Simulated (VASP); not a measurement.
# NbB2 (P6/mmm) in VASP: relaxation of shape and atoms at fixed volume with r2SCAN

Aim: the relaxation of shape and atoms at fixed volume of NbB2 with r2SCAN.

Everything below comes from runs of VASP 6.6.1. Logs are shortened: lines on timing, memory, paths and dates and some standing lists are left out, and cuts for length are marked.

## 1. The cell of the first run

Symmetry: P6/mmm, No. 191, hexagonal system. Conventional cell: a = 3.159 Å, b = 3.159 Å, c = 3.396 Å, α = 90.00°, β = 90.00°, γ = 120.00°. Nb (site symmetry 6/mmm) has 12 B at 2.49 Å and 8 Nb at 3.16 to 3.40 Å within 3.4 Å. Within 2.5 Å of B (site symmetry -6m2) lie 3 B at 1.82 Å and 6 Nb at 2.49 Å.

## 2. Relaxation of shape and atoms at fixed volume, r2SCAN (9.79 Å³/atom)

Contents of POSCAR:

```
NbB2
1.0
    3.1594960225      0.0000000000      0.0000000000
   -1.5797480113      2.7362038186      0.0000000000
    0.0000000000      0.0000000000      3.3961132172
Nb B
1 2
Direct
    0.0000000000      0.0000000000      0.0000000000
    0.3333333333      0.6666666667      0.5000000000
    0.6666666667      0.3333333333      0.5000000000
```

Contents of INCAR.step1:

```
PREC     = Accurate       # precision mode
ENCUT    = 600            # plane-wave cutoff, eV
ISMEAR   = 0              # smearing method
SIGMA    = 0.1            # smearing width, eV
LREAL    = F              # projectors in reciprocal space
LASPH    = T              # aspherical terms in the spheres
NELM     = 60             # most SCF steps
GGA      = PE             # functional
ALGO     = Normal         # electronic algorithm
EDIFF    = 1E-4           # SCF threshold, eV
LWAVE    = T              # write WAVECAR
LCHARG   = F              # write CHGCAR
```

Contents of INCAR.step2:

```
PREC     = Accurate       # precision mode
ENCUT    = 600            # plane-wave cutoff, eV
EDIFF    = 1E-6           # SCF threshold, eV
ISMEAR   = 0              # smearing method
SIGMA    = 0.1            # smearing width, eV
LREAL    = F              # projectors in reciprocal space
LASPH    = T              # aspherical terms in the spheres
NELM     = 60             # most SCF steps
ALGO     = Normal         # electronic algorithm
ISIF     = 4              # what is computed and relaxed
LWAVE    = F              # write WAVECAR
LCHARG   = F              # write CHGCAR
METAGGA  = R2SCAN         # meta-GGA
LMIXTAU  = T            
IBRION   = 2              # ionic algorithm
NSW      = 50             # ionic steps
EDIFFG   = -0.01          # ionic threshold
ISTART   = 1
```

Contents of KPOINTS:

```
Automatic mesh
0
Gamma
  18 18 14
```

Potentials or basis: VASP PAW PBE potentials, release 64 (Nb_sv, B).

On the command line:

```sh
$ cat potpaw_PBE.64/Nb_sv/POTCAR potpaw_PBE.64/B/POTCAR > POTCAR
$ cp INCAR.step1 INCAR
$ mpirun -np 1 vasp_std > vasp.out
$ cp INCAR.step2 INCAR
$ mpirun -np 1 vasp_std > vasp.out
```

OUTCAR:

```text
PREC = Accurate
   ENCUT = 600
   EDIFF = 1E-6
   ISMEAR = 0
   LREAL = F
   LASPH = T
   NELM = 60
   ISIF = 4
   METAGGA = R2SCAN
   IBRION = 2
   NSW = 50
   EDIFFG = -0.01
   ISTART = 1

 ion  position               nearest neighbor table
   1  0.000  0.000  0.000-   2 2.49   3 2.49   2 2.49   3 2.49   2 2.49   2 2.49   3 2.49   3 2.49
                             3 2.49   3 2.49   2 2.49   2 2.49
   2  0.333  0.667  0.500-   3 1.82   3 1.82   3 1.82   1 2.49   1 2.49   1 2.49   1 2.49   1 2.49
                             1 2.49
   3  0.667  0.333  0.500-   2 1.82   2 1.82   2 1.82   1 2.49   1 2.49   1 2.49   1 2.49   1 2.49
                             1 2.49

  LATTYP: Found a hexagonal cell.
 ALAT       =     3.1594960225
 C/A-ratio  =     1.0748908032

  Lattice vectors:

 A1 = (   3.1594960225,   0.0000000000,   0.0000000000)
 A2 = (  -1.5797480113,   2.7362038186,   0.0000000000)
 A3 = (   0.0000000000,   0.0000000000,   3.3961132172)

Analysis of symmetry for initial positions (statically):
=====================================================================
 Subroutine PRICEL returns:
 Original cell was already a primitive cell.

 Routine SETGRP: Setting up the symmetry group for a
 hexagonal supercell.

 Subroutine GETGRP returns: Found 24 space group operations
 (whereof 24 operations were pure point group operations)
 out of a pool of 24 trial point group operations.

The static configuration has the point symmetry D_6h.

Analysis of symmetry for dynamics (positions and initial velocities):
=====================================================================
 Subroutine PRICEL returns:
 Original cell was already a primitive cell.

 Routine SETGRP: Setting up the symmetry group for a
 hexagonal supercell.

 Subroutine GETGRP returns: Found 24 space group operations
 (whereof 24 operations were pure point group operations)
 out of a pool of 24 trial point group operations.

The dynamic configuration has the point symmetry D_6h.

 Subroutine INISYM returns: Found 24 space group operations
 (whereof 24 operations are pure point group operations),
 and found     1 'primitive' translations

----------------------------------------------------------------------------------------

                                     Primitive cell

  volume of cell :      29.3595

  direct lattice vectors                    reciprocal lattice vectors
     3.159496022  0.000000000  0.000000000     0.316506175  0.182734925  0.000000000
    -1.579748011  2.736203819  0.000000000     0.000000000  0.365469850  0.000000000
     0.000000000  0.000000000  3.396113217     0.000000000  0.000000000  0.294454259

  length of vectors
     3.159496022  3.159496022  3.396113217     0.365469850  0.365469850  0.294454259

  position of ions in fractional coordinates (direct lattice)
     0.000000000  0.000000000  0.000000000
     0.333333333  0.666666667  0.500000000
     0.666666667  0.333333333  0.500000000

  ion indices of the primitive-cell ions
   primitive index   ion index
                 1           1
                 2           2
                 3           3

----------------------------------------------------------------------------------------

 KPOINTS: Automatic mesh

Automatic generation of k-mesh.
 Grid dimensions read from file:
 generate k-points for:   18   18   14

 Generating k-lattice:

  Cartesian coordinates                     Fractional coordinates (reciprocal lattice)
     0.017583676  0.010151940  0.000000000     0.055555556  0.000000000  0.000000000
     0.000000000  0.020303881  0.000000000     0.000000000  0.055555556  0.000000000
     0.000000000  0.000000000  0.021032447     0.000000000  0.000000000  0.071428571

  Length of vectors
     0.020303881  0.020303881  0.021032447

  Shift w.r.t. Gamma in fractional coordinates (k-lattice)
     0.000000000  0.000000000  0.000000000

 Subroutine IBZKPT returns following result:
 ===========================================

 Found    296 irreducible k-points:

 Following reciprocal coordinates:
            Coordinates               Weight
  0.000000  0.000000  0.000000      1.000000
  0.055556  0.000000  0.000000      6.000000
  0.111111  0.000000  0.000000      6.000000
  0.166667  0.000000  0.000000      6.000000
  0.222222  0.000000  0.000000      6.000000
  0.277778  0.000000  0.000000      6.000000
[... 16 lines left out ...]
  0.333333  0.111111  0.000000     12.000000
  0.388889  0.111111  0.000000     12.000000
 [... further k-points ...]
   k-points           NKPTS =    296   k-points in BZ     NKDIM =    296   number of bands    NBANDS=     13
   number of dos      NEDOS =    301   number of ions     NIONS =      3
   total plane-waves  NPLWV =  21952
   dimension x,y,z NGX =    28 NGY =   28 NGZ =   28
   dimension x,y,z NGXF=    56 NGYF=   56 NGZF=   56
   ions per type =               1   2
   NGX,Y,Z   is equivalent  to a cutoff of  14.73, 14.73, 13.71 a.u.
   NGXF,Y,Z  is equivalent  to a cutoff of  29.47, 29.47, 27.41 a.u.
 SYSTEM =  unknown system
   PREC   = accura    normal or accurate (medium, high low for compatibility)
   ISTART =      1    job   : 0-new  1-cont  2-samecut
   ICHARG =      0    charge: 1-file 2-atom 10-const
   ISPIN  =      1    spin polarized calculation?
   LNONCOLLINEAR =      F non collinear calculations
   LSORBIT =      F    spin-orbit coupling
   LASPH  =      T    aspherical Exc in radial PAW
   ENCUT  =  600.0 eV  44.10 Ry    6.64 a.u.   6.31  6.31  6.78*2*pi/ulx,y,z
   NELM   =     60;   NELMIN=  2; NELMDL=  0     # of ELM steps
   EDIFF  = 0.1E-05   stopping-criterion for ELM
   LREAL  =      F    real-space projection
   EDIFFG = -.1E-01   stopping-criterion for IOM
   NSW    =     50    number of steps for IOM
   IBRION =      2    ionic relax: 0-MD 1-quasi-New 2-CG
   NFREE  =      1    steps in history (QN), initial steepest desc. (CG)
   ISIF   =      4    stress and relaxation
   ISYM   =      2    0-nonsym 1-usesym 2-fastsym
   POTIM  = 0.5000    time-step for ionic-motion
   TEBEG  =    0.0;   TEEND  =   0.0 temperature during run
   PSTRESS=    0.0 pullay stress
   NELECT =      19.0000    total number of electrons
   NUPDOWN=      -1.0000    fix difference up-down
   EMIN   =  10.00;   EMAX   =-10.00  energy-range for DOS
   EFERMI =   0.00;   METHOD = LEGACY
   ISMEAR =     0;   SIGMA  =   0.10  broadening in eV -4-tet -1-fermi 0-gaus
   EFERMI_NEDOS =   21; number of points for ismear=-14 and -15
   IALGO  =     38    algorithm
   IMIX   =      4    mixing-type and parameters
     AMIX     =   0.40;   BMIX     =  1.00
     AMIX_MAG =   1.60;   BMIX_MAG =  1.00
  volume/ion in A,a.u.               =       9.79        66.04
  Fermi-wavevector in a.u.,A,eV,Ry     =   1.416043  2.675934 27.282115  2.005179
  Thomas-Fermi vector in A             =   2.537419
   LORBIT       =      0    0 simple, 1 ext, 2 COOP (PROOUT), +10 PAW based schemes
   METAGGA = R2SCAN    functional components
   LHFCALC =     F    Hartree Fock is set to
   AEXX    =    0.0000 exact exchange contribution
   IVDW    =     0    specifies the selected vdW correction
   LEPSILON=     F    determine dielectric tensor
   LRPA    =     F    only Hartree local field effects (RPA)
 conjugate gradient relaxation of ions
 non-spin polarized calculation
 Gauss-broadening in eV      SIGMA  =   0.10
  energy-cutoff  :      600.00
  volume of cell :       29.36
 maximum number of plane-waves:      1004
 NGX is ok and might be reduce to    28
   NGX = 13   NGY = 13   NGZ = 13

--------------------------------------- Ionic step        1  -------------------------------------------

 number of electron      18.9999999 magnetization

 Free energy of the ion-electron system (eV)
  ---------------------------------------------------
  ext. energy  EPLUGINS =         0.00000000
  ---------------------------------------------------
  free energy    TOTEN  =       -41.71244342 eV

  energy without entropy =      -41.70595189  energy(sigma->0) =      -41.70919766

------------------------ aborting loop because EDIFF is reached ----------------------------------------

  FORCE on cell =-STRESS in cart. coord.  units (eV):
  Direction    XX          YY          ZZ          XY          YZ          ZX
  --------------------------------------------------------------------------------------
  -------------------------------------------------------------------------------------
  Total       -2.8886486     -2.8886486     -2.7357413      0.0000000      0.0000000      0.0000000
  in kB     -157.6365327   -157.6365327   -149.2922258      0.0000000      0.0000000      0.0000000
  external PRESSURE =    -154.8550970 kB  Pullay stress =       0.0000000 kB
[... 59 lines left out ...]
  energy  without entropy=      -41.7061582216  energy(sigma->0) =      -41.70938828

--------------------------------------- Ionic step        3  -------------------------------------------

 number of electron      19.0000000 magnetization

 Free energy of the ion-electron system (eV)
  ---------------------------------------------------
  ext. energy  EPLUGINS =         0.00000000
  ---------------------------------------------------
  free energy    TOTEN  =       -41.71263305 eV

  energy without entropy =      -41.70617990  energy(sigma->0) =      -41.70940648

 E-fermi :  11.8587     XC(G=0): -13.8360

 val. band max:       11.8581616690   @ k =   0.1111   0.0000   0.2143
 cond. band min:      11.8654359542   @ k =   0.3333   0.0556   0.0000
 fundamental gap:      0.0072742852
 Fermi energy:        11.8586690519

 k-point     1 :       0.0000    0.0000    0.0000
  band No.  band energies     occupation
      1     -45.9291      2.00000
      2     -21.3800      2.00000
      3     -20.9590      2.00000
      4     -20.9590      2.00000
      5      -3.0161      2.00000
      6       7.6161      2.00000
      7       7.6161      2.00000
      8       7.6775      2.00000
      9       8.4280      2.00000
     10      13.0289      0.00000
     11      13.0289      0.00000
     12      14.8719      0.00000
     13      14.8719      0.00000
[... 353 lines left out ...]
 k-point    24 :       0.3889    0.1111    0.0000
  band No.  band energies     occupation
      1     -45.8527      2.00000
      2     -21.5713      2.00000
      3     -21.2668      2.00000
      4     -21.1542      2.00000
      5       0.6084      2.00000
      6       2.1904      2.00000
      7       6.0452      2.00000
      8       6.7889      2.00000
      9       8.9753      2.00000
     10      10.8226      2.00000
     11      13.3524      0.00000
     12      14.7491      0.00000
     13      15.2525      0.00000

 [... further k-points ...]
[... 5 lines left out ...]
  --------------------------------------------------------------------------------------
  -------------------------------------------------------------------------------------
  Total       -2.8300292     -2.8300292     -2.8139032      0.0000000      0.0000000      0.0000000
  in kB     -154.4376124   -154.4376124   -153.5576026      0.0000000      0.0000000      0.0000000
  external PRESSURE =    -154.1442758 kB  Pullay stress =       0.0000000 kB
[... 18 lines left out ...]
  FREE ENERGIE OF THE ION-ELECTRON SYSTEM (eV)
  ---------------------------------------------------
  free  energy   TOTEN  =       -41.7126330489 eV

  energy  without entropy=      -41.7061799032  energy(sigma->0) =      -41.70940648

 reached required accuracy - stopping structural energy minimisation
```

Wall time 13 min (1 thread of Oxide Virtual Turin-like, shared host); peak memory 0.26 GiB.

What came out:

```
Free energy               : -41.7126 eV
Energy gained by relaxing : 0.1 meV/atom
Ionic steps               : 3
Pressure after relaxing   : -15.4 GPa
Band gap on the k mesh    : zero (an odd number of electrons rules out a gap without spin polarisation)
```

Stress tensor (GPa, compression positive):
```
-15.44   0.00   0.00
  0.00 -15.44   0.00
  0.00   0.00 -15.36
```

Step by step:
```tsv
step	energy change (eV)	largest force (eV/Å)	pressure (GPa)	volume (Å³)
1	0.0000	0.0000	-15.49	29.36
2	-0.0002	0.0000	-15.43	29.36
3	-0.0002	0.0000	-15.41	29.36
```

Final structure:
```yaml
crystal:
  lattice:
    - [3.15619, 0.00000, 0.00000]
    - [-1.57809, 2.73334, 0.00000]
    - [0.00000, 0.00000, 3.40324]
  atoms:
    - { symbol: Nb, position: [0.00000, 0.00000, 0.00000] }
    - { symbol: B, position: [0.33333, 0.66667, 0.50000] }
    - { symbol: B, position: [0.66667, 0.33333, 0.50000] }
```

Levels at points of the mesh, in eV from the Fermi level:
| k point | band 7 | band 8 | band 9 | band 10 | band 11 | band 12 |
| --- | --- | --- | --- | --- | --- | --- |
| (0.00, 0.00, 0.00) | -4.24 | -4.18 | -3.43 | 1.17 | 1.17 | 3.01 |
| (0.50, 0.00, 0.00) | -5.26 | -4.35 | -4.34 | 0.26 | 1.71 | 2.48 |
| (0.00, 0.00, 0.50) | -1.94 | -1.94 | -1.68 | -1.68 | -1.13 | -1.13 |
| (0.50, 0.00, 0.50) | -6.23 | -5.79 | -3.72 | 1.97 | 2.80 | 3.41 |

Caveat: the PAW data sets were made with another functional, which shifts forces and pressure a little.
